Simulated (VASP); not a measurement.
# MnAs (P6_3/mmc) in VASP: single point with PBEsol

Aim: the single point of MnAs with PBEsol.

Program: VASP 6.6.1. These are calculated values, not measurements. Logs are shortened: lines on timing, memory, paths and dates and some standing lists are left out, and cuts for length are marked.

**1. The cell of the first run**

Symmetry: P6_3/mmc, No. 194, hexagonal system. The conventional cell has a = 3.710 Å, b = 3.710 Å, c = 5.691 Å, α = 90.00°, β = 90.00°, γ = 120.00°. Within 3.4 Å of Mn (site symmetry -3m) lie 6 As at 2.57 Å and 2 Mn at 2.85 Å. Within 3.4 Å of As (site symmetry -6m2) lie 6 Mn at 2.57 Å.

**2. Single point, PBEsol, collinear spin, antiferromagnetic start**

INCAR reads:

```
  PREC = Accurate
  ENCUT = 520
  EDIFF = 1E-6
  ISMEAR = -1
  SIGMA = 0.05
  LREAL = False
  LASPH = True
  NELM = 150
  ALGO = Normal
  ISIF = 2
  LWAVE = False
  LCHARG = False
  ISPIN = 2
  MAGMOM = 3.5 -3.5 3.5 -3.5 0 0 0 0
  LORBIT = 11
  LMAXMIX = 4
  GGA = PS
  NBANDS = 50
  KPAR = 4
```

KPOINTS reads:

```
Automatic mesh
0
Gamma
  14 7 8
```

POSCAR reads:

```
MnAs
1.0
    3.7100000000      0.0000000000      0.0000000000
   -3.7100000000      6.4259084960      0.0000000000
    0.0000000000      0.0000000000      5.6910000000
Mn As
4 4
Direct
    0.0000000000      0.0000000000      0.0000000000
    0.0000000000      0.5000000000      0.0000000000
    0.0000000000      0.0000000000      0.5000000000
    0.0000000000      0.5000000000      0.5000000000
    0.3333333333      0.3333333334      0.2500000000
    0.3333333333      0.8333333333      0.2500000000
    0.6666666667      0.1666666666      0.7500000000
    0.6666666667      0.6666666666      0.7500000000
```

Potentials or basis: VASP PAW PBE potentials, release 64 (Mn_pv, As).

Command:

```bash
$ cat potpaw_PBE.64/Mn_pv/POTCAR potpaw_PBE.64/As/POTCAR > POTCAR
$ mpirun -np 4 vasp_std > vasp.out
```

OUTCAR:

```text
PREC = Accurate
   ENCUT = 520
   EDIFF = 1E-6
   ISMEAR = -1
   LREAL = False
   LASPH = True
   NELM = 150
   ISIF = 2
   ISPIN = 2
   LORBIT = 11
   GGA = PS

 ion  position               nearest neighbor table
   1  0.000  0.000  0.000-   7 2.57   6 2.57   7 2.57   6 2.57   8 2.57   5 2.57   3 2.85   3 2.85

   2  0.000  0.500  0.000-   5 2.57   8 2.57   6 2.57   8 2.57   5 2.57   7 2.57   4 2.85   4 2.85

   3  0.000  0.000  0.500-   7 2.57   6 2.57   7 2.57   6 2.57   8 2.57   5 2.57   1 2.85   1 2.85

   4  0.000  0.500  0.500-   5 2.57   8 2.57   6 2.57   8 2.57   5 2.57   7 2.57   2 2.85   2 2.85

   5  0.333  0.333  0.250-   2 2.57   4 2.57   2 2.57   4 2.57   3 2.57   1 2.57
   6  0.333  0.833  0.250-   2 2.57   4 2.57   1 2.57   1 2.57   3 2.57   3 2.57
   7  0.667  0.167  0.750-   1 2.57   3 2.57   1 2.57   3 2.57   2 2.57   4 2.57
   8  0.667  0.667  0.750-   2 2.57   4 2.57   2 2.57   4 2.57   3 2.57   1 2.57

  LATTYP: Found a simple orthorhombic cell.
 ALAT       =     3.7100000000
 B/A-ratio  =     1.5339622642
 C/A-ratio  =     1.7320508075

  Lattice vectors:

 A1 = (  -3.7100000000,   0.0000000000,   0.0000000000)
 A2 = (   0.0000000000,   0.0000000000,   5.6910000000)
 A3 = (   0.0000000000,   6.4259084960,   0.0000000000)

Analysis of symmetry for initial positions (statically):
=====================================================================
 Subroutine PRICEL returns following result:

  LATTYP: Found a hexagonal cell.
 ALAT       =     3.7100000000
 C/A-ratio  =     1.5339622642
[... 12 lines left out ...]
 Subroutine GETGRP returns: Found  8 space group operations
 (whereof  4 operations were pure point group operations)
 out of a pool of  8 trial point group operations.

The static configuration has the point symmetry C_2h.
 The point group associated with its full space group is D_2h.

Analysis of symmetry for dynamics (positions and initial velocities):
=====================================================================
 Subroutine PRICEL returns following result:

  LATTYP: Found a hexagonal cell.
 ALAT       =     3.7100000000
 C/A-ratio  =     1.5339622642
[... 12 lines left out ...]
 Subroutine GETGRP returns: Found  8 space group operations
 (whereof  4 operations were pure point group operations)
 out of a pool of  8 trial point group operations.

The dynamic configuration has the point symmetry C_2h.
 The point group associated with its full space group is D_2h.

Analysis of structural, dynamic, and magnetic symmetry:
=====================================================================
 Subroutine PRICEL returns following result:

  LATTYP: Found a hexagonal cell.
 ALAT       =     3.7100000000
 C/A-ratio  =     1.5339622642
[... 12 lines left out ...]
 Subroutine GETGRP returns: Found  8 space group operations
 (whereof  4 operations were pure point group operations)
 out of a pool of  8 trial point group operations.

The overall configuration has the point symmetry C_2h.
 The point group associated with its full space group is D_2h.

 Subroutine INISYM returns: Found  8 space group operations
 (whereof  4 operations are pure point group operations),
 and found     2 'primitive' translations

----------------------------------------------------------------------------------------

                                     Primitive cell

  volume of cell :      67.8371

  direct lattice vectors                    reciprocal lattice vectors
     3.710000000  0.000000000  0.000000000     0.269541779  0.155620019  0.000000000
    -1.855000000  3.212954248  0.000000000     0.000000000  0.311240037  0.000000000
     0.000000000  0.000000000  5.691000000     0.000000000  0.000000000  0.175716043

  length of vectors
     3.710000000  3.710000000  5.691000000     0.311240037  0.311240037  0.175716043

  position of ions in fractional coordinates (direct lattice)
     0.000000000  0.000000000  0.000000000
     0.000000000  0.000000000  0.500000000
     0.333333333  0.666666667  0.250000000
     0.666666667  0.333333333  0.750000000

  ion indices of the primitive-cell ions
   primitive index   ion index
                 1           1
                 2           3
                 3           6
                 4           7

----------------------------------------------------------------------------------------

 KPOINTS: Automatic mesh

Automatic generation of k-mesh.
[... 55 lines left out ...]
   NGXF,Y,Z  is equivalent  to a cutoff of  25.09, 25.09, 24.54 a.u.
 SYSTEM =  unknown system
   PREC   = accura    normal or accurate (medium, high low for compatibility)
   ISTART =      0    job   : 0-new  1-cont  2-samecut
   ICHARG =      2    charge: 1-file 2-atom 10-const
   ISPIN  =      2    spin polarized calculation?
   LNONCOLLINEAR =      F non collinear calculations
   LSORBIT =      F    spin-orbit coupling
   LASPH  =      T    aspherical Exc in radial PAW
   ENCUT  =  520.0 eV  38.22 Ry    6.18 a.u.   6.90 13.80 10.58*2*pi/ulx,y,z
   NELM   =    150;   NELMIN=  2; NELMDL= -5     # of ELM steps
   EDIFF  = 0.1E-05   stopping-criterion for ELM
   LREAL  =      F    real-space projection
   EDIFFG = 0.1E-04   stopping-criterion for IOM
   NSW    =      0    number of steps for IOM
   IBRION =     -1    ionic relax: 0-MD 1-quasi-New 2-CG
   NFREE  =      0    steps in history (QN), initial steepest desc. (CG)
   ISIF   =      2    stress and relaxation
   ISYM   =      2    0-nonsym 1-usesym 2-fastsym
   POTIM  = 0.5000    time-step for ionic-motion
   TEBEG  =    0.0;   TEEND  =   0.0 temperature during run
   PSTRESS=    0.0 pullay stress
   NELECT =      72.0000    total number of electrons
   NUPDOWN=      -1.0000    fix difference up-down
   EMIN   =  10.00;   EMAX   =-10.00  energy-range for DOS
   EFERMI =   0.00;   METHOD = LEGACY
   ISMEAR =    -1;   SIGMA  =   0.05  broadening in eV -4-tet -1-fermi 0-gaus
   EFERMI_NEDOS =   21; number of points for ismear=-14 and -15
   IALGO  =     38    algorithm
   IMIX   =      4    mixing-type and parameters
     AMIX     =   0.40;   BMIX     =  1.00
     AMIX_MAG =   1.60;   BMIX_MAG =  1.00
  volume/ion in A,a.u.               =      16.96       114.45
  Fermi-wavevector in a.u.,A,eV,Ry     =   1.325419  2.504679 23.901852  1.756737
  Thomas-Fermi vector in A             =   2.454882
   LORBIT       =     11    0 simple, 1 ext, 2 COOP (PROOUT), +10 PAW based schemes
   GGA     = PS    functional components
   LHFCALC =     F    Hartree Fock is set to
   AEXX    =    0.0000 exact exchange contribution
   IVDW    =     0    specifies the selected vdW correction
   LEPSILON=     F    determine dielectric tensor
   LRPA    =     F    only Hartree local field effects (RPA)
 spin polarized calculation
  energy-cutoff  :      520.00
  volume of cell :      135.67
 maximum number of plane-waves:      3680
   NGX = 13   NGY = 27   NGZ = 21

 number of electron      71.9999973 magnetization      -0.0000000

 number of electron      71.9999973 magnetization       0.0000000

 Free energy of the ion-electron system (eV)
  ---------------------------------------------------
  ext. energy  EPLUGINS =         0.00000000
  ---------------------------------------------------
  free energy    TOTEN  =       -60.25417252 eV

  energy without entropy =      -60.20512612  energy(sigma->0) =      -60.22964932

 E-fermi :   6.5171     XC(G=0): -11.3078

 val. band max:        6.5156387561   @ k =  -0.2857   0.1429   0.2500
 cond. band min:       6.5171690725   @ k =  -0.4286   0.2857   0.3750
 fundamental gap:      0.0015303165
 Fermi energy:         6.5170978993

 spin component 1

 k-point     1 :       0.0000    0.0000    0.0000
  band No.  band energies     occupation
      1     -43.0123      1.00000
      2     -43.0025      1.00000
      3     -42.9326      1.00000
      4     -42.9213      1.00000
      5     -42.8370      1.00000
      6     -42.7396      1.00000
[... 1213 lines left out ...]
     47       9.4484      0.00000
     48       9.6293      0.00000

 [... further k-points ...]

 spin component 2

 k-point     1 :       0.0000    0.0000    0.0000
  band No.  band energies     occupation
      1     -43.0123      1.00000
      2     -43.0025      1.00000
      3     -42.9326      1.00000
      4     -42.9213      1.00000
      5     -42.8370      1.00000
      6     -42.7396      1.00000
[... 1213 lines left out ...]
     47       9.4484      0.00000
     48       9.6293      0.00000

 [... further k-points ...]

 [bands above 48 left out]

------------------------ aborting loop because EDIFF is reached ----------------------------------------

  FORCE on cell =-STRESS in cart. coord.  units (eV):
  Direction    XX          YY          ZZ          XY          YZ          ZX
  --------------------------------------------------------------------------------------
  -------------------------------------------------------------------------------------
  Total       -8.7789706     -8.0823120     -9.4967491      0.0000000     -0.0000000      0.0000000
  in kB     -103.6709660    -95.4441163   -112.1472205      0.0000000     -0.0000000      0.0000000
  external PRESSURE =    -103.7541009 kB  Pullay stress =       0.0000000 kB

 VOLUME and BASIS-vectors are now :
 -----------------------------------------------------------------------------
  energy-cutoff  :      520.00
  volume of cell :      135.67
      direct lattice vectors                 reciprocal lattice vectors
     3.710000000  0.000000000  0.000000000     0.269541779  0.155620019  0.000000000
    -3.710000000  6.425908496  0.000000000     0.000000000  0.155620019  0.000000000
     0.000000000  0.000000000  5.691000000     0.000000000  0.000000000  0.175716043

 POSITION                                       TOTAL-FORCE (eV/Angst)
 -----------------------------------------------------------------------------------
      0.00000      0.00000      0.00000        -0.000000     -0.000000      0.000000
     -1.85500      3.21295      0.00000        -0.000000     -0.000000      0.000000
      0.00000      0.00000      2.84550         0.000000     -0.000000      0.000000
     -1.85500      3.21295      2.84550         0.000000     -0.000000      0.000000
     -0.00000      2.14197      1.42275         0.000000      0.057524      0.000000
     -1.85500      5.35492      1.42275         0.000000      0.057524     -0.000000
      1.85500      1.07098      4.26825        -0.000000     -0.057524     -0.000000
      0.00000      4.28394      4.26825        -0.000000     -0.057524     -0.000000
 -----------------------------------------------------------------------------------
    total drift:                               -0.000000      0.000000      0.000000

  FREE ENERGIE OF THE ION-ELECTRON SYSTEM (eV)
  ---------------------------------------------------
  free  energy   TOTEN  =       -60.2541725223 eV

  energy  without entropy=      -60.2051261244  energy(sigma->0) =      -60.22964932

 total charge

# of ion       s       p       d       tot
------------------------------------------
    1        0.276   6.240   5.074  11.590
    2        0.276   6.240   5.074  11.590
    3        0.276   6.240   5.074  11.590
    4        0.276   6.240   5.074  11.590
    5        1.217   1.503   0.051   2.771
    6        1.217   1.503   0.051   2.771
    7        1.217   1.503   0.051   2.771
    8        1.217   1.503   0.051   2.771
--------------------------------------------------
tot          5.972  30.973  20.501  57.446

 magnetization (x)

# of ion       s       p       d       tot
------------------------------------------
    1        0.016   0.019   2.967   3.003
    2       -0.016  -0.019  -2.967  -3.003
    3        0.016   0.019   2.967   3.003
    4       -0.016  -0.019  -2.967  -3.003
    5       -0.004   0.029  -0.002   0.023
    6        0.004  -0.029   0.002  -0.023
    7        0.004  -0.029   0.002  -0.023
    8       -0.004   0.029  -0.002   0.023
--------------------------------------------------
tot          0.000   0.000   0.000   0.000
```

Run time: 18 min. Hardware: 4 MPI ranks of Intel Xeon Platinum 8259CL at 2.50GHz (Skylake/Cascade Lake), shared host; peak memory 1.3 GiB.

What came out:

- Free energy: -60.2542 eV
- Pressure: -10.4 GPa
- Largest force: 0.058 eV/Å
- Band gap on the k mesh: zero (filled and empty bands overlap)
- Net moment: 0.00 μB per cell
- Site moments: Mn +3.00, -3.00 (each value once); As +0.02, -0.02 (each value once) μB
- Valence electrons inside the program's atomic spheres: Mn 11.59; As 2.77

Forces in eV/Å, atoms in the order of the input:
```
Mn   0.000  0.000  0.000
Mn   0.000  0.000  0.000
Mn   0.000  0.000  0.000
Mn   0.000  0.000  0.000
As   0.000  0.058  0.000
As   0.000  0.058  0.000
As   0.000 -0.058  0.000
As   0.000 -0.058  0.000
```

Levels at points of the mesh, in eV from the Fermi level:
Spin up:
```
           k point  band 34  band 35  band 36  band 37  band 38  band 39
(0.00, 0.00, 0.00)    -0.50     0.04     0.20     0.48     0.69     0.70
(0.50, 0.00, 0.00)    -1.62    -0.64    -0.41    -0.36     0.23     0.43
(0.00, 0.00, 0.50)    -1.08     0.36     0.36     0.37     0.37     0.77
(0.50, 0.00, 0.50)    -1.46     0.03     0.03     0.41     0.41     1.07
```
Spin down:
```csv
k point,band 32,band 33,band 34,band 35,band 36,band 37,band 38,band 39,band 40,band 41
"(0.00, 0.00, 0.00)",-1.36,-0.91,-0.50,0.04,0.20,0.48,0.69,0.70,1.05,1.14
"(0.50, 0.00, 0.00)",-1.85,-1.70,-1.62,-0.64,-0.41,-0.36,0.23,0.43,0.91,0.96
"(0.00, 0.00, 0.50)",-1.56,-1.08,-1.08,0.36,0.36,0.37,0.37,0.77,0.77,1.52
"(0.50, 0.00, 0.50)",-1.83,-1.46,-1.46,0.03,0.03,0.41,0.41,1.07,1.07,1.10
```

Caveat: the cell stands under tension; the antiferromagnetic order is the one typed at the start, and another may lie lower; the PAW data sets were made with another functional, which shifts forces and pressure a little.
